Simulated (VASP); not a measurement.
# Si15C15F (a cell with a defect) in VASP: single point with LDA

Aim: the single point of Si15C15F (a cell with a defect) with LDA.

Everything below comes from runs of VASP 6.6.1. Logs are shortened: lines on timing, memory, paths and dates and some standing lists are left out, and cuts for length are marked.

### Step 1. The cell of the first run

The cell holds a defect, 31 atoms: a = 6.188 Å, b = 6.188 Å, c = 10.129 Å, α = 90.00°, β = 90.00°, γ = 120.00°.

### Step 2. Single point, LDA

INCAR reads:

```
ALGO     = Normal         # electronic algorithm
EDIFF    = 1E-6           # SCF threshold, eV
ENCUT    = 520            # plane-wave cutoff, eV
GGA      = CA             # functional
GGA_COMPAT= F            
ISIF     = 2              # what is computed and relaxed
ISMEAR   = -1             # smearing method
LASPH    = T              # aspherical terms in the spheres
LCHARG   = F              # write CHGCAR
LREAL    = Auto         
LWAVE    = F              # write WAVECAR
NBANDS   = 84             # bands
NELECT   = 128.0        
NELM     = 120            # most SCF steps
PREC     = Accurate       # precision mode
SIGMA    = 0.01           # smearing width, eV
```

KPOINTS reads:

```
Automatic mesh
0
Gamma
  1 1 1
  0.25 0.25 0.25
```

POSCAR reads:

```
Si15C15F
1.0
    6.1879230256      0.0000000581      0.0000000000
   -3.0939615631      5.3588985078      0.0000000000
    0.0000000000      0.0000000000     10.1287833594
Si C F
15 15 1
Direct
    0.3363280336      0.1689445420      0.9366778678
    0.0056062566      0.0052864391      0.6966479748
    0.0028856485      0.0117511939      0.1905023040
    0.3343796712      0.6650672875      0.9358597795
    0.1805785550      0.7882887184      0.4274722992
    0.0038732883      0.5033770465      0.6827466201
    0.0001295129      0.4919887600      0.1872693197
    0.8367889092      0.1678912515      0.9377491112
    0.6660439509      0.3401330956      0.4341374767
    0.5011703457     -0.0002692022      0.6858999098
    0.4987969265      0.0036438936      0.1851646244
    0.8369083507      0.6679475653      0.9360181444
    0.5963077955      0.7880309211      0.4257381229
    0.5070428489      0.5071167076      0.6825363264
    0.4858865695      0.4922423013      0.1857498977
    0.3409591747      0.1714079593      0.7488223227
    0.1631465988      0.3347455648      0.2415132148
    0.0006988271     -0.0016296254     -0.0005964458
    0.3367885809      0.6673865065      0.7483410398
    0.1620714488      0.8330836812      0.2477197499
   -0.0161078683      0.5031583359      0.5040160419
    0.0001856187      0.5023433661     -0.0019570094
    0.8358283633      0.1677139858      0.7488834849
    0.6633664842      0.3356637453      0.2471130123
    0.4988111928      0.0054259149      0.5001917907
    0.5006801371      0.0006908054     -0.0014316009
    0.8401235878      0.6705515861      0.7501482930
    0.6608016078      0.8325634748      0.2455595382
    0.5267250493      0.5144078132      0.5042896182
    0.5046554553      0.5025916630     -0.0028648811
    0.0220570691      0.0374539479      0.5299696009
```

Potentials or basis: VASP PAW LDA potentials, release 64 (Si, C, F).

Run with:

```sh
$ cat potpaw_LDA.64/Si/POTCAR potpaw_LDA.64/C/POTCAR potpaw_LDA.64/F/POTCAR > POTCAR
$ mpirun -np 1 vasp_std > vasp.out
```

OUTCAR:

```text
EDIFF = 1E-6
   ENCUT = 520
   GGA = CA
   ISIF = 2
   ISMEAR = -1
   LASPH = T
   LREAL = Auto
   NELECT = 128.0
   NELM = 120
   PREC = Accurate

 ion  position               nearest neighbor table
   1  0.336  0.169  0.937-  26 1.89  30 1.89  16 1.90  18 1.91   2 3.01  15 3.06  11 3.07   4 3.08
                             8 3.09  12 3.09  12 3.10   8 3.10  10 3.11   4 3.11   3 3.13  14 3.15
   2  0.006  0.005  0.697-  31 1.70  23 1.86  16 1.87  27 1.87   1 3.01   8 3.02  12 3.02  10 3.09
                            14 3.09   6 3.09   6 3.10  10 3.11  14 3.11
   3  0.003  0.012  0.191-  17 1.81  20 1.90  28 1.92  18 1.94   7 2.98  15 2.98   8 3.09  11 3.09
                            11 3.09   1 3.13
   4  0.334  0.665  0.936-  30 1.89  22 1.90  19 1.90  26 1.91  15 3.07   1 3.08   8 3.08  12 3.09
                            12 3.10  10 3.10  11 3.11   8 3.11   1 3.11   7 3.11   6 3.12  14 3.12
   5  0.181  0.788  0.427-  21 1.75  20 1.85  25 1.89  31 2.44  13 2.57   7 2.91   9 3.00  11 3.01
                             6 3.01  10 3.15
   6  0.004  0.503  0.683-  21 1.81  27 1.90  19 1.90  23 1.92   5 3.01  10 3.07  14 3.09   2 3.09
                             9 3.10  14 3.10   2 3.10  10 3.11   4 3.12  12 3.12   8 3.15
   7  0.000  0.492  0.187-  17 1.80  24 1.91  22 1.92  20 1.93   5 2.91   3 2.98  15 3.01  11 3.06
                             8 3.07   9 3.08   4 3.11  11 3.13  12 3.13
   8  0.837  0.168  0.938-  18 1.89  22 1.89  26 1.90  23 1.91   2 3.02   7 3.07   4 3.08   1 3.09
                             3 3.09  11 3.09  12 3.09  12 3.09   1 3.10   4 3.11  10 3.12   6 3.15
   9  0.666  0.340  0.434-  29 1.83  21 1.84  24 1.89  25 1.91   5 3.00  13 3.01  14 3.06   7 3.08
                            15 3.08  11 3.10   6 3.10  10 3.14
  10  0.501  1.000  0.686-  25 1.88  16 1.89  19 1.89  23 1.90  14 3.07   6 3.07   2 3.09   4 3.10
                             2 3.11   1 3.11   6 3.11   8 3.12  14 3.12  13 3.13   9 3.14   5 3.15
  11  0.499  0.004  0.185-  24 1.89  28 1.89  26 1.89  20 1.91  13 2.98   5 3.01   7 3.06  15 3.06
                             1 3.07   8 3.09   3 3.09   3 3.09   9 3.10   4 3.11  15 3.13   7 3.13
  12  0.837  0.668  0.936-  22 1.87  27 1.88  18 1.88  30 1.89   2 3.02   4 3.09   1 3.09   8 3.09
                             8 3.09   1 3.10   4 3.10  14 3.12   6 3.12   7 3.13
  13  0.596  0.788  0.426-  29 1.72  28 1.86  25 1.89  31 2.52   5 2.57  15 2.91  11 2.98   9 3.01
                            14 3.02  10 3.13
  14  0.507  0.507  0.683-  29 1.81  19 1.89  27 1.91  16 1.92  13 3.02   9 3.06  10 3.07   6 3.09
                             2 3.09   6 3.10   2 3.11  12 3.12   4 3.12  10 3.12   1 3.15
  15  0.486  0.492  0.186-  17 1.82  24 1.90  30 1.91  28 1.92  13 2.91   3 2.98   7 3.01   1 3.06
                            11 3.06   4 3.07   9 3.08  11 3.13
  16  0.341  0.171  0.749-   2 1.87  10 1.89   1 1.90  14 1.92
  17  0.163  0.335  0.242-   7 1.80   3 1.81  15 1.82
  18  0.001  0.998  0.999-  12 1.88   8 1.89   1 1.91   3 1.94
  19  0.337  0.667  0.748-  10 1.89  14 1.89   4 1.90   6 1.90
  20  0.162  0.833  0.248-   5 1.85   3 1.90  11 1.91   7 1.93
  21  0.984  0.503  0.504-   5 1.75   6 1.81   9 1.84
  22  0.000  0.502  0.998-  12 1.87   8 1.89   4 1.90   7 1.92
  23  0.836  0.168  0.749-   2 1.86  10 1.90   8 1.91   6 1.92
  24  0.663  0.336  0.247-  11 1.89   9 1.89  15 1.90   7 1.91
  25  0.499  0.005  0.500-  10 1.88  13 1.89   5 1.89   9 1.91
  26  0.501  0.001  0.999-   1 1.89  11 1.89   8 1.90   4 1.91
  27  0.840  0.671  0.750-   2 1.87  12 1.88   6 1.90  14 1.91
  28  0.661  0.833  0.246-  13 1.86  11 1.89   3 1.92  15 1.92
  29  0.527  0.514  0.504-  13 1.72  14 1.81   9 1.83
  30  0.505  0.503  0.997-  12 1.89   4 1.89   1 1.89  15 1.91
  31  0.022  0.037  0.530-   2 1.70   5 2.44  13 2.52

  LATTYP: Found a hexagonal cell.
 ALAT       =     6.1879230256
 C/A-ratio  =     1.6368631797

  Lattice vectors:

 A1 = (   6.1879230256,   0.0000000581,   0.0000000000)
 A2 = (  -3.0939615631,   5.3588985078,   0.0000000000)
 A3 = (   0.0000000000,   0.0000000000,  10.1287833594)

Analysis of symmetry for initial positions (statically):
=====================================================================
 Subroutine PRICEL returns:
 Original cell was already a primitive cell.

 Routine SETGRP: Setting up the symmetry group for a
 hexagonal supercell.

 Subroutine GETGRP returns: Found  1 space group operations
 (whereof  1 operations were pure point group operations)
 out of a pool of 24 trial point group operations.

The static configuration has the point symmetry C_1 .

Analysis of symmetry for dynamics (positions and initial velocities):
=====================================================================
 Subroutine PRICEL returns:
 Original cell was already a primitive cell.

 Routine SETGRP: Setting up the symmetry group for a
 hexagonal supercell.

 Subroutine GETGRP returns: Found  1 space group operations
[... 101 lines left out ...]
     0.161605112  0.093302757  0.000000000     1.000000000  0.000000000  0.000000000
    -0.000000002  0.186605511  0.000000000     0.000000000  1.000000000  0.000000000
     0.000000000  0.000000000  0.098728541     0.000000000  0.000000000  1.000000000

  Length of vectors
     0.186605511  0.186605511  0.098728541

  Shift w.r.t. Gamma in fractional coordinates (k-lattice)
     0.250000000  0.250000000  0.250000000

 Subroutine IBZKPT returns following result:
 ===========================================

 Found      6 irreducible k-points:

 Following reciprocal coordinates:
            Coordinates               Weight
  0.250000  0.250000  0.250000      2.000000
 -0.250000  0.500000  0.250000      2.000000
  0.500000  0.250000  0.250000      2.000000
 -0.250000 -0.250000  0.250000      2.000000
  0.250000  0.500000  0.250000      2.000000
  0.500000 -0.250000  0.250000      2.000000
   k-points           NKPTS =      6   k-points in BZ     NKDIM =      6   number of bands    NBANDS=     84
   number of dos      NEDOS =    301   number of ions     NIONS =     31
   total plane-waves  NPLWV = 184320
   dimension x,y,z NGX =    48 NGY =   48 NGZ =   80
   dimension x,y,z NGXF=    96 NGYF=   96 NGZF=  160
   ions per type =              15  15   1
   NGX,Y,Z   is equivalent  to a cutoff of  12.90, 12.90, 13.13 a.u.
   NGXF,Y,Z  is equivalent  to a cutoff of  25.79, 25.79, 26.26 a.u.
 SYSTEM =  unknown system
   PREC   = accura    normal or accurate (medium, high low for compatibility)
   ISTART =      0    job   : 0-new  1-cont  2-samecut
   ICHARG =      2    charge: 1-file 2-atom 10-const
   ISPIN  =      1    spin polarized calculation?
   LNONCOLLINEAR =      F non collinear calculations
   LSORBIT =      F    spin-orbit coupling
   LASPH  =      T    aspherical Exc in radial PAW
   ENCUT  =  520.0 eV  38.22 Ry    6.18 a.u.  11.51 11.51 18.83*2*pi/ulx,y,z
   NELM   =    120;   NELMIN=  2; NELMDL= -5     # of ELM steps
   EDIFF  = 0.1E-05   stopping-criterion for ELM
   LREAL  =      T    real-space projection
   EDIFFG = 0.1E-04   stopping-criterion for IOM
   NSW    =      0    number of steps for IOM
   IBRION =     -1    ionic relax: 0-MD 1-quasi-New 2-CG
   NFREE  =      0    steps in history (QN), initial steepest desc. (CG)
   ISIF   =      2    stress and relaxation
   ISYM   =      2    0-nonsym 1-usesym 2-fastsym
   POTIM  = 0.5000    time-step for ionic-motion
   TEBEG  =    0.0;   TEEND  =   0.0 temperature during run
   PSTRESS=    0.0 pullay stress
   NELECT =     128.0000    total number of electrons
   NUPDOWN=      -1.0000    fix difference up-down
   EMIN   =  10.00;   EMAX   =-10.00  energy-range for DOS
   EFERMI =   0.00;   METHOD = LEGACY
   ISMEAR =    -1;   SIGMA  =   0.01  broadening in eV -4-tet -1-fermi 0-gaus
   EFERMI_NEDOS =   21; number of points for ismear=-14 and -15
   IALGO  =     38    algorithm
   IMIX   =      4    mixing-type and parameters
     AMIX     =   0.40;   BMIX     =  1.00
     AMIX_MAG =   1.60;   BMIX_MAG =  1.00
  volume/ion in A,a.u.               =      10.83        73.12
  Fermi-wavevector in a.u.,A,eV,Ry     =   1.186913  2.242940 19.167379  1.408763
  Thomas-Fermi vector in A             =   2.323076
   LORBIT       =      0    0 simple, 1 ext, 2 COOP (PROOUT), +10 PAW based schemes
   GGA     = CA    functional components
   LHFCALC =     F    Hartree Fock is set to
   AEXX    =    0.0000 exact exchange contribution
   IVDW    =     0    specifies the selected vdW correction
   LEPSILON=     F    determine dielectric tensor
   LRPA    =     F    only Hartree local field effects (RPA)
 non-spin polarized calculation
  energy-cutoff  :      520.00
  volume of cell :      335.88
 maximum number of plane-waves:      9024
 NGX is ok and might be reduce to    48
   NGX = 23   NGY = 23   NGZ = 37

 number of electron     128.0000003 magnetization

 Free energy of the ion-electron system (eV)
  ---------------------------------------------------
  ext. energy  EPLUGINS =         0.00000000
  ---------------------------------------------------
  free energy    TOTEN  =      -246.06490215 eV

  energy without entropy =     -246.06490215  energy(sigma->0) =     -246.06490215

 E-fermi :   8.5554     XC(G=0): -11.3250

 val. band max:        8.2561148559   @ k =   0.2500   0.5000   0.2500
 cond. band min:       9.5756951208   @ k =  -0.2500   0.5000   0.2500
 fundamental gap:      1.3195802650
 Fermi energy:         8.5553931178

 k-point     1 :       0.2500    0.2500    0.2500
  band No.  band energies     occupation
      1     -17.5835      2.00000
      2      -7.1872      2.00000
      3      -6.5541      2.00000
      4      -6.2131      2.00000
      5      -6.0965      2.00000
      6      -5.6415      2.00000
[... 463 lines left out ...]
     75      12.5106      0.00000
     76      12.6576      0.00000
 [bands above 76 left out]

------------------------ aborting loop because EDIFF is reached ----------------------------------------

  FORCE on cell =-STRESS in cart. coord.  units (eV):
  Direction    XX          YY          ZZ          XY          YZ          ZX
  --------------------------------------------------------------------------------------
  -------------------------------------------------------------------------------------
  Total       -0.6813913     -9.8807347      8.3522465     -1.6029641      2.7678507      1.0814113
  in kB       -3.2503448    -47.1326765     39.8415444     -7.6463938     13.2030880      5.1585038
  external PRESSURE =      -3.5138257 kB  Pullay stress =       0.0000000 kB

 VOLUME and BASIS-vectors are now :
 -----------------------------------------------------------------------------
  energy-cutoff  :      520.00
  volume of cell :      335.88
      direct lattice vectors                 reciprocal lattice vectors
     6.187923026  0.000000058  0.000000000     0.161605112  0.093302757  0.000000000
    -3.093961563  5.358898508  0.000000000    -0.000000002  0.186605511  0.000000000
     0.000000000  0.000000000 10.128783359     0.000000000  0.000000000  0.098728541

 POSITION                                       TOTAL-FORCE (eV/Angst)
 -----------------------------------------------------------------------------------
      1.55846      0.90536      9.48741        -0.121438      0.055058      0.082822
      0.01834      0.02833      7.05620         0.142263     -0.011631     -0.051235
     -0.01850      0.06297      1.92956        -0.045048      0.096854      0.063304
      0.01142      3.56403      9.47912        -0.079729      0.073154     -0.026101
     -1.32153      4.22436      4.32977         0.085670     -0.184754      0.233002
     -1.53346      2.69755      6.91539         0.070580     -0.054422     -0.060112
[... 23 lines left out ...]
      1.56777      2.69334     10.09977         0.018665     -0.012165      0.020012
      0.02061      0.20071      5.36795         0.006510     -0.171929      0.185179
 -----------------------------------------------------------------------------------
    total drift:                               -0.015730     -0.058418      0.021394

  FREE ENERGIE OF THE ION-ELECTRON SYSTEM (eV)
  ---------------------------------------------------
  free  energy   TOTEN  =      -246.0649021528 eV

  energy  without entropy=     -246.0649021528  energy(sigma->0) =     -246.06490215
```

It took 7.4 min on 1 thread of Intel Xeon 8481C, shared host; peak memory 0.39 GiB.

What came out:

| Quantity | Value |
| --- | --- |
| Free energy | -246.0649 eV |
| Largest force | 0.575 eV/Å |

Forces in eV/Å, atoms in the order of the input:
```
Si  -0.121  0.055  0.083
Si   0.142 -0.012 -0.051
Si  -0.045  0.097  0.063
Si  -0.080  0.073 -0.026
Si   0.086 -0.185  0.233
Si   0.071 -0.054 -0.060
Si  -0.134  0.078 -0.076
Si  -0.113  0.055 -0.050
Si   0.244 -0.036  0.031
Si   0.106 -0.038 -0.050
Si  -0.157  0.117 -0.006
Si  -0.148  0.073 -0.010
Si  -0.084  0.218 -0.121
Si   0.043 -0.046  0.090
Si  -0.075 -0.060  0.051
C   -0.186  0.010 -0.047
C    0.275 -0.222 -0.222
C    0.051 -0.047 -0.021
C   -0.133  0.089  0.030
C    0.189 -0.110 -0.047
C   -0.225  0.495 -0.184
C    0.067 -0.041 -0.028
C   -0.181  0.161  0.046
C    0.132 -0.115 -0.085
C    0.031 -0.141 -0.104
C    0.084 -0.059  0.027
C   -0.183  0.047  0.027
C    0.149 -0.088  0.196
C    0.171 -0.128  0.107
C    0.019 -0.012  0.020
F    0.007 -0.172  0.185
```

Levels at points of the mesh, in eV from the Fermi level:
```
           k point  band 60  band 61  band 62  band 63  band 64  band 65  band 66  band 67  band 68  band 69
(0.25, 0.25, 0.25)    -2.63    -2.27    -2.04    -0.89    -0.30     1.04     2.24     2.57     2.68     2.82
```

Caveat: the k points lie up to 0.59 Å⁻¹ apart; the cell carries a net charge on a neutralising background, which shifts energy and pressure; the cell is charged against a uniform background, so pressure and absolute levels hang on convention.
